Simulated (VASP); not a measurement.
# Al2Cu (Khatyrkite): Al into a neighbouring Al vacancy, part 2 of 2

How hard is this move in Al2Cu (Khatyrkite): Al into a neighbouring Al vacancy? Both ends are relaxed first, then a band of images between them. The start is a cell from a database of measured crystal structures.

VASP 6.6.1; LDA; plane waves and PAW (Cu, Al).

So far. Step 4 (Relax the start): The run ended after 14 ionic steps, 0.176 eV below its first step, once the forces on the free atoms met EDIFFG = -0.05. Step 5 (Relax the end): The run ended after 16 ionic steps, 0.183 eV below its first step, once the forces on the free atoms met EDIFFG = -0.05.

**6. Nudged elastic band**

Images on a straight line between the ends relax across the path, while springs keep them spaced along it.

The input, INCAR:

```
SYSTEM = Al15Cu8
PREC = Normal
ENCUT = 300
EDIFF = 1E-05
NELM = 120
ISMEAR = 1
SIGMA = 0.15
LREAL = Auto
ALGO = Fast
GGA = CA
NBANDS = 89
LASPH = .TRUE.
LWAVE = .FALSE.
LCHARG = .FALSE.
IMAGES = 3
SPRING = -5
IBRION = 1
POTIM = 0.3
NSW = 60
EDIFFG = -0.05
ISYM = 0
ISIF = 0
```

The input, POSCAR:

```
Al15Cu8
1.0
    5.9403693556      0.0000000000      0.0000000000
    0.0000000000      5.9403693556      0.0000000000
    0.0000000000      0.0000000000      9.5713648076
Cu Al
8 15
Direct
    0.9901332933      0.9910465313      0.1242179878
    0.0044712374      0.9941221451      0.6261722084
    0.5047537797      0.4954634403      0.3738619135
    0.5076737879      0.5089383459      0.8755905628
    0.0043566767      0.9947072959      0.3738632523
    0.9909711955      0.9915523637      0.8757702028
    0.5047242527      0.4952000172      0.6258447828
    0.5077246084      0.5094354295      0.1244019784
    0.1714383822      0.3276407676      0.4999033034
    0.6530561012      0.8464080515      0.2536920350
    0.6532832861      0.8456350639      0.7454571394
    0.8440577231      0.3370601025      0.2482128303
    0.8439492903      0.3367112660      0.7513556079
    0.3465786394      0.8393562946      0.5000925253
    0.3357055075      0.8434384100      0.0000404244
    0.3209840937      0.1789527712      0.2293588563
    0.3216037378      0.1779641379      0.7695013026
    0.8484800161      0.6525044536      0.4998799397
    0.8400782281      0.6580595464      0.9996027963
    0.6563857206      0.1638586187      0.0000007895
    0.6592952214      0.1528102459      0.4997945169
    0.1619486391      0.6555561479      0.2485253682
    0.1626901271      0.6555191511      0.7516382402
```

The input, KPOINTS:

```
Automatic mesh
0
Monkhorst-Pack
3 3 2
0 0 0
```

The input, 00/POSCAR:

```
Al15Cu8
1.0
    5.9403693556      0.0000000000      0.0000000000
    0.0000000000      5.9403693556      0.0000000000
    0.0000000000      0.0000000000      9.5713648076
Cu Al
8 15
Direct
    0.9901332933      0.9910465313      0.1242179878
    0.0044712374      0.9941221451      0.6261722084
    0.5047537797      0.4954634403      0.3738619135
    0.5076737879      0.5089383459      0.8755905628
    0.0043566767      0.9947072959      0.3738632523
    0.9909711955      0.9915523637      0.8757702028
    0.5047242527      0.4952000172      0.6258447828
    0.5077246084      0.5094354295      0.1244019784
    0.1714383822      0.3276407676      0.4999033034
    0.6530561012      0.8464080515      0.2536920350
    0.6532832861      0.8456350639      0.7454571394
    0.8440577231      0.3370601025      0.2482128303
    0.8439492903      0.3367112660      0.7513556079
    0.3465786394      0.8393562946      0.5000925253
    0.3357055075      0.8434384100      0.0000404244
    0.3209840937      0.1789527712      0.2293588563
    0.3216037378      0.1779641379      0.7695013026
    0.8484800161      0.6525044536      0.4998799397
    0.8400782281      0.6580595464      0.9996027963
    0.6563857206      0.1638586187      0.0000007895
    0.6592952214      0.1528102459      0.4997945169
    0.1619486391      0.6555561479      0.2485253682
    0.1626901271      0.6555191511      0.7516382402
```

The input, 01/POSCAR:

```
Al15Cu8
1.0
    5.9403693556      0.0000000000      0.0000000000
    0.0000000000      5.9403693556      0.0000000000
    0.0000000000      0.0000000000      9.5713648076
Cu Al
8 15
Direct
    0.9907858618      0.9910141476      0.1243694870
    0.0021283639      0.9966885758      0.6253973968
    0.5061103198      0.4985709910      0.3737330667
    0.5048901089      0.5080236410      0.8754176251
    0.0014014926      0.9936701557      0.3737410485
    0.9920367773      0.9946665502      0.8755888400
    0.5026918832      0.4977310226      0.6251867678
    0.5081284589      0.5090605145      0.1244890907
    0.1734236894      0.3260948751      0.4947892370
    0.6544873448      0.8452534642      0.2525597214
    0.6528803044      0.8464694964      0.7463593596
    0.8441936076      0.3367062224      0.2484053411
    0.8430780742      0.3393366640      0.7507608172
    0.3444957818      0.8404819132      0.4995105599
    0.3363564756      0.8436487048      0.0002045546
    0.2854264239      0.2146368795      0.1766204027
    0.3231799215      0.1766373937      0.7644103669
    0.8481883624      0.6527511989      0.5006573757
    0.8416366352      0.6571910419      0.9985293766
    0.6565731215      0.1637005571      0.0001939153
    0.6586047360      0.1552322507      0.4992470517
    0.1627032402      0.6556941709      0.2486407065
    0.1604348335      0.6568059768      0.7509906668
```

The input, 02/POSCAR:

```
Al15Cu8
1.0
    5.9403693556      0.0000000000      0.0000000000
    0.0000000000      5.9403693556      0.0000000000
    0.0000000000      0.0000000000      9.5713648076
Cu Al
8 15
Direct
    0.9914384302      0.9909817640      0.1245209861
   -0.0002145097      0.9992550066      0.6246225853
    0.5074668600      0.5016785418      0.3736042200
    0.5021064298      0.5071089360      0.8752446874
   -0.0015536915      0.9926330154      0.3736188446
    0.9931023590      0.9977807368      0.8754074771
    0.5006595137      0.5002620280      0.6245287527
    0.5085323094      0.5086855995      0.1245762030
    0.1754089967      0.3245489826      0.4896751706
    0.6559185884      0.8440988768      0.2514274078
    0.6524773226      0.8473039289      0.7472615798
    0.8443294920      0.3363523422      0.2485978519
    0.8422068580      0.3419620621      0.7501660266
    0.3424129243      0.8416075318      0.4989285946
    0.3370074436      0.8438589996      0.0003686847
    0.2498687541      0.2503209878      0.1238819491
    0.3247561052      0.1753106495      0.7593194312
    0.8478967086      0.6529979442      0.5014348118
    0.8431950424      0.6563225374      0.9974559570
    0.6567605224      0.1635424955      0.0003870410
    0.6579142507      0.1576542555      0.4986995865
    0.1634578413      0.6558321938      0.2487560448
    0.1581795400      0.6580928026      0.7503430933
```

The input, 03/POSCAR:

```
Al15Cu8
1.0
    5.9403693556      0.0000000000      0.0000000000
    0.0000000000      5.9403693556      0.0000000000
    0.0000000000      0.0000000000      9.5713648076
Cu Al
8 15
Direct
    0.9920909986      0.9909493804      0.1246724852
   -0.0025573832      1.0018214373      0.6238477738
    0.5088234001      0.5047860925      0.3734753732
    0.4993227508      0.5061942311      0.8750717496
   -0.0045088756      0.9915958752      0.3734966408
    0.9941679408      1.0008949233      0.8752261142
    0.4986271442      0.5027930335      0.6238707376
    0.5089361599      0.5083106845      0.1246633154
    0.1773943040      0.3230030901      0.4845611042
    0.6573498320      0.8429442894      0.2502950943
    0.6520743408      0.8481383614      0.7481638000
    0.8444653765      0.3359984620      0.2487903627
    0.8413356418      0.3445874601      0.7495712359
    0.3403300668      0.8427331505      0.4983466292
    0.3376584116      0.8440692945      0.0005328149
    0.2143110843      0.2860050961      0.0711434955
    0.3263322890      0.1739839052      0.7542284955
    0.8476050549      0.6532446896      0.5022122478
    0.8447534496      0.6554540330      0.9963825373
    0.6569479234      0.1633844339      0.0005801668
    0.6572237653      0.1600762603      0.4981521213
    0.1642124424      0.6559702168      0.2488713830
    0.1559242464      0.6593796283      0.7496955199
```

The input, 04/POSCAR:

```
Al15Cu8
1.0
    5.9403693556      0.0000000000      0.0000000000
    0.0000000000      5.9403693556      0.0000000000
    0.0000000000      0.0000000000      9.5713648076
Cu Al
8 15
Direct
    0.9927435671      0.9909169967      0.1248239844
   -0.0049002568      1.0043878680      0.6230729622
    0.5101799402      0.5078936432      0.3733465264
    0.4965390718      0.5052795261      0.8748988119
   -0.0074640597      0.9905587350      0.3733744370
    0.9952335226      1.0040091098      0.8750447514
    0.4965947747      0.5053240389      0.6232127226
    0.5093400104      0.5079357695      0.1247504277
    0.1793796112      0.3214571976      0.4794470378
    0.6587810756      0.8417897021      0.2491627807
    0.6516713591      0.8489727939      0.7490660202
    0.8446012610      0.3356445819      0.2489828735
    0.8404644257      0.3472128582      0.7489764452
    0.3382472092      0.8438587691      0.4977646638
    0.3383093797      0.8442795893      0.0006969451
    0.1787534145      0.3216892044      0.0184050419
    0.3279084727      0.1726571610      0.7491375598
    0.8473134012      0.6534914349      0.5029896838
    0.8463118567      0.6545855285      0.9953091176
    0.6571353243      0.1632263723      0.0007732926
    0.6565332800      0.1624982651      0.4976046561
    0.1649670435      0.6561082398      0.2489867213
    0.1536689528      0.6606664540      0.7490479465
```

The projector-augmented-wave data sets are Cu and Al (LDA family, release 64).

Launch:

```console
> mpirun -np 3 vasp_std
```

The job ended after 12 min (3 MPI ranks of AMD EPYC 7R32 (Zen 2), shared host; peak memory 0.52 GiB).

The path, image by image:

```tsv
image	path (A)	energy (eV)	Al16: x, y, z (Å)
0	0.000	0.0000	1.907, 1.063, 2.195
1	0.711	0.1345	1.657, 1.315, 1.791
2	1.422	0.3846	1.484, 1.487, 1.186
3	2.133	0.1280	1.311, 1.659, 0.581
4	2.843	-0.0010	1.062, 1.911, 0.176
```

Numbers from this step:

* electronic cycles: 133
* path length: 2.843 Å
* barrier: 0.3846 eV
* barrier in the reverse direction: 0.3855 eV
* barrier from a spline through the images: 0.3846 eV
* reaction energy: -9.57e-4 eV

What the program prints for this run, and its count of cycles, belong to image 1; the force that counts for the threshold is the band's, across the path.

**7. Summary of results**

* hop: Al into a neighbouring Al vacancy
* barrier: 0.385 eV
* barrier in the reverse direction: 0.386 eV
* barrier from a spline through the images: 0.385 eV
* reaction energy: -9.6e-4 eV
* path length: 2.84 Å

What this shows: The barrier is 0.38 eV forwards and 0.39 eV backwards. With an attempt frequency of 10¹³ per second, taken as a typical value, this barrier gives about 10^7 hops a second at 300 K. Both ends are alike and an image sits at the midpoint, which is the saddle if the path is symmetric. The band met its force threshold after 18 steps. Cell and mesh are small and were not tested. The band started on a straight line, so other routes may lie lower.

[Lines on the potential files, build, host, timing and source positions are cut from VASP's logs without a mark.]

[Logs are printed without paths, hosts, clocks, repeated set-up lines and the standing remarks that a program may print on its own settings, such as how far it seeks lower states.]

[Hosts, paths, dates, database ids (printed as entryN), source tags and the programs' standing remarks are cut or masked in the printed files.]

[Runs that stopped without an error message from VASP are left out.]
